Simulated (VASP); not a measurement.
Input of a VASP 6.6.1 run:

Contents of INCAR:

```
  PREC = Accurate
  ENCUT = 520
  EDIFF = 1E-6
  ISMEAR = 0
  SIGMA = 0.1
  LREAL = False
  LASPH = True
  NELM = 100
  ALGO = Fast
  ISIF = 2
  LWAVE = False
  LCHARG = False
  GGA = PE
  NBANDS = 16
```

The input KPOINTS:

```
Automatic mesh
0
Gamma
  15 15 4
```

File POSCAR:

```
SrMg3
1.0
    3.4739689520      0.0000000000      0.0000000000
   -1.7369844761      3.0085453644      0.0000000000
    0.0000000000      0.0000000000     10.8161177848
Sr Mg
1 3
Direct
    0.6666666700      0.3333333300      0.5000000000
    0.6666666700      0.3333333300      0.0000000000
    0.0000000000      0.0000000000      0.2087937438
    0.0000000000      0.0000000000      0.7912062562
```

Potentials or basis: VASP PAW PBE potentials, release 64 (Sr_sv, Mg).

Run with:

```bash
$ cat potpaw_PBE.64/Sr_sv/POTCAR potpaw_PBE.64/Mg/POTCAR > POTCAR
$ mpirun -np 1 vasp_std > vasp.out
```

Problem. Predict the pressure.

Solution. 1.8 GPa.

Problem. Estimate the largest force.

Solution. 0.587 eV/Å.

Forces on the atoms (eV/Å):
```
Sr   0.000  0.000  0.000
Mg   0.000  0.000  0.000
Mg   0.000  0.000  0.587
Mg   0.000  0.000 -0.587
```

The PBE single point behind this (4 atoms in its input) needed 2.6 min (wall time) on one MPI rank of Intel Xeon 6975P-C (Granite Rapids). The host was shared with other jobs, which can slow a run.
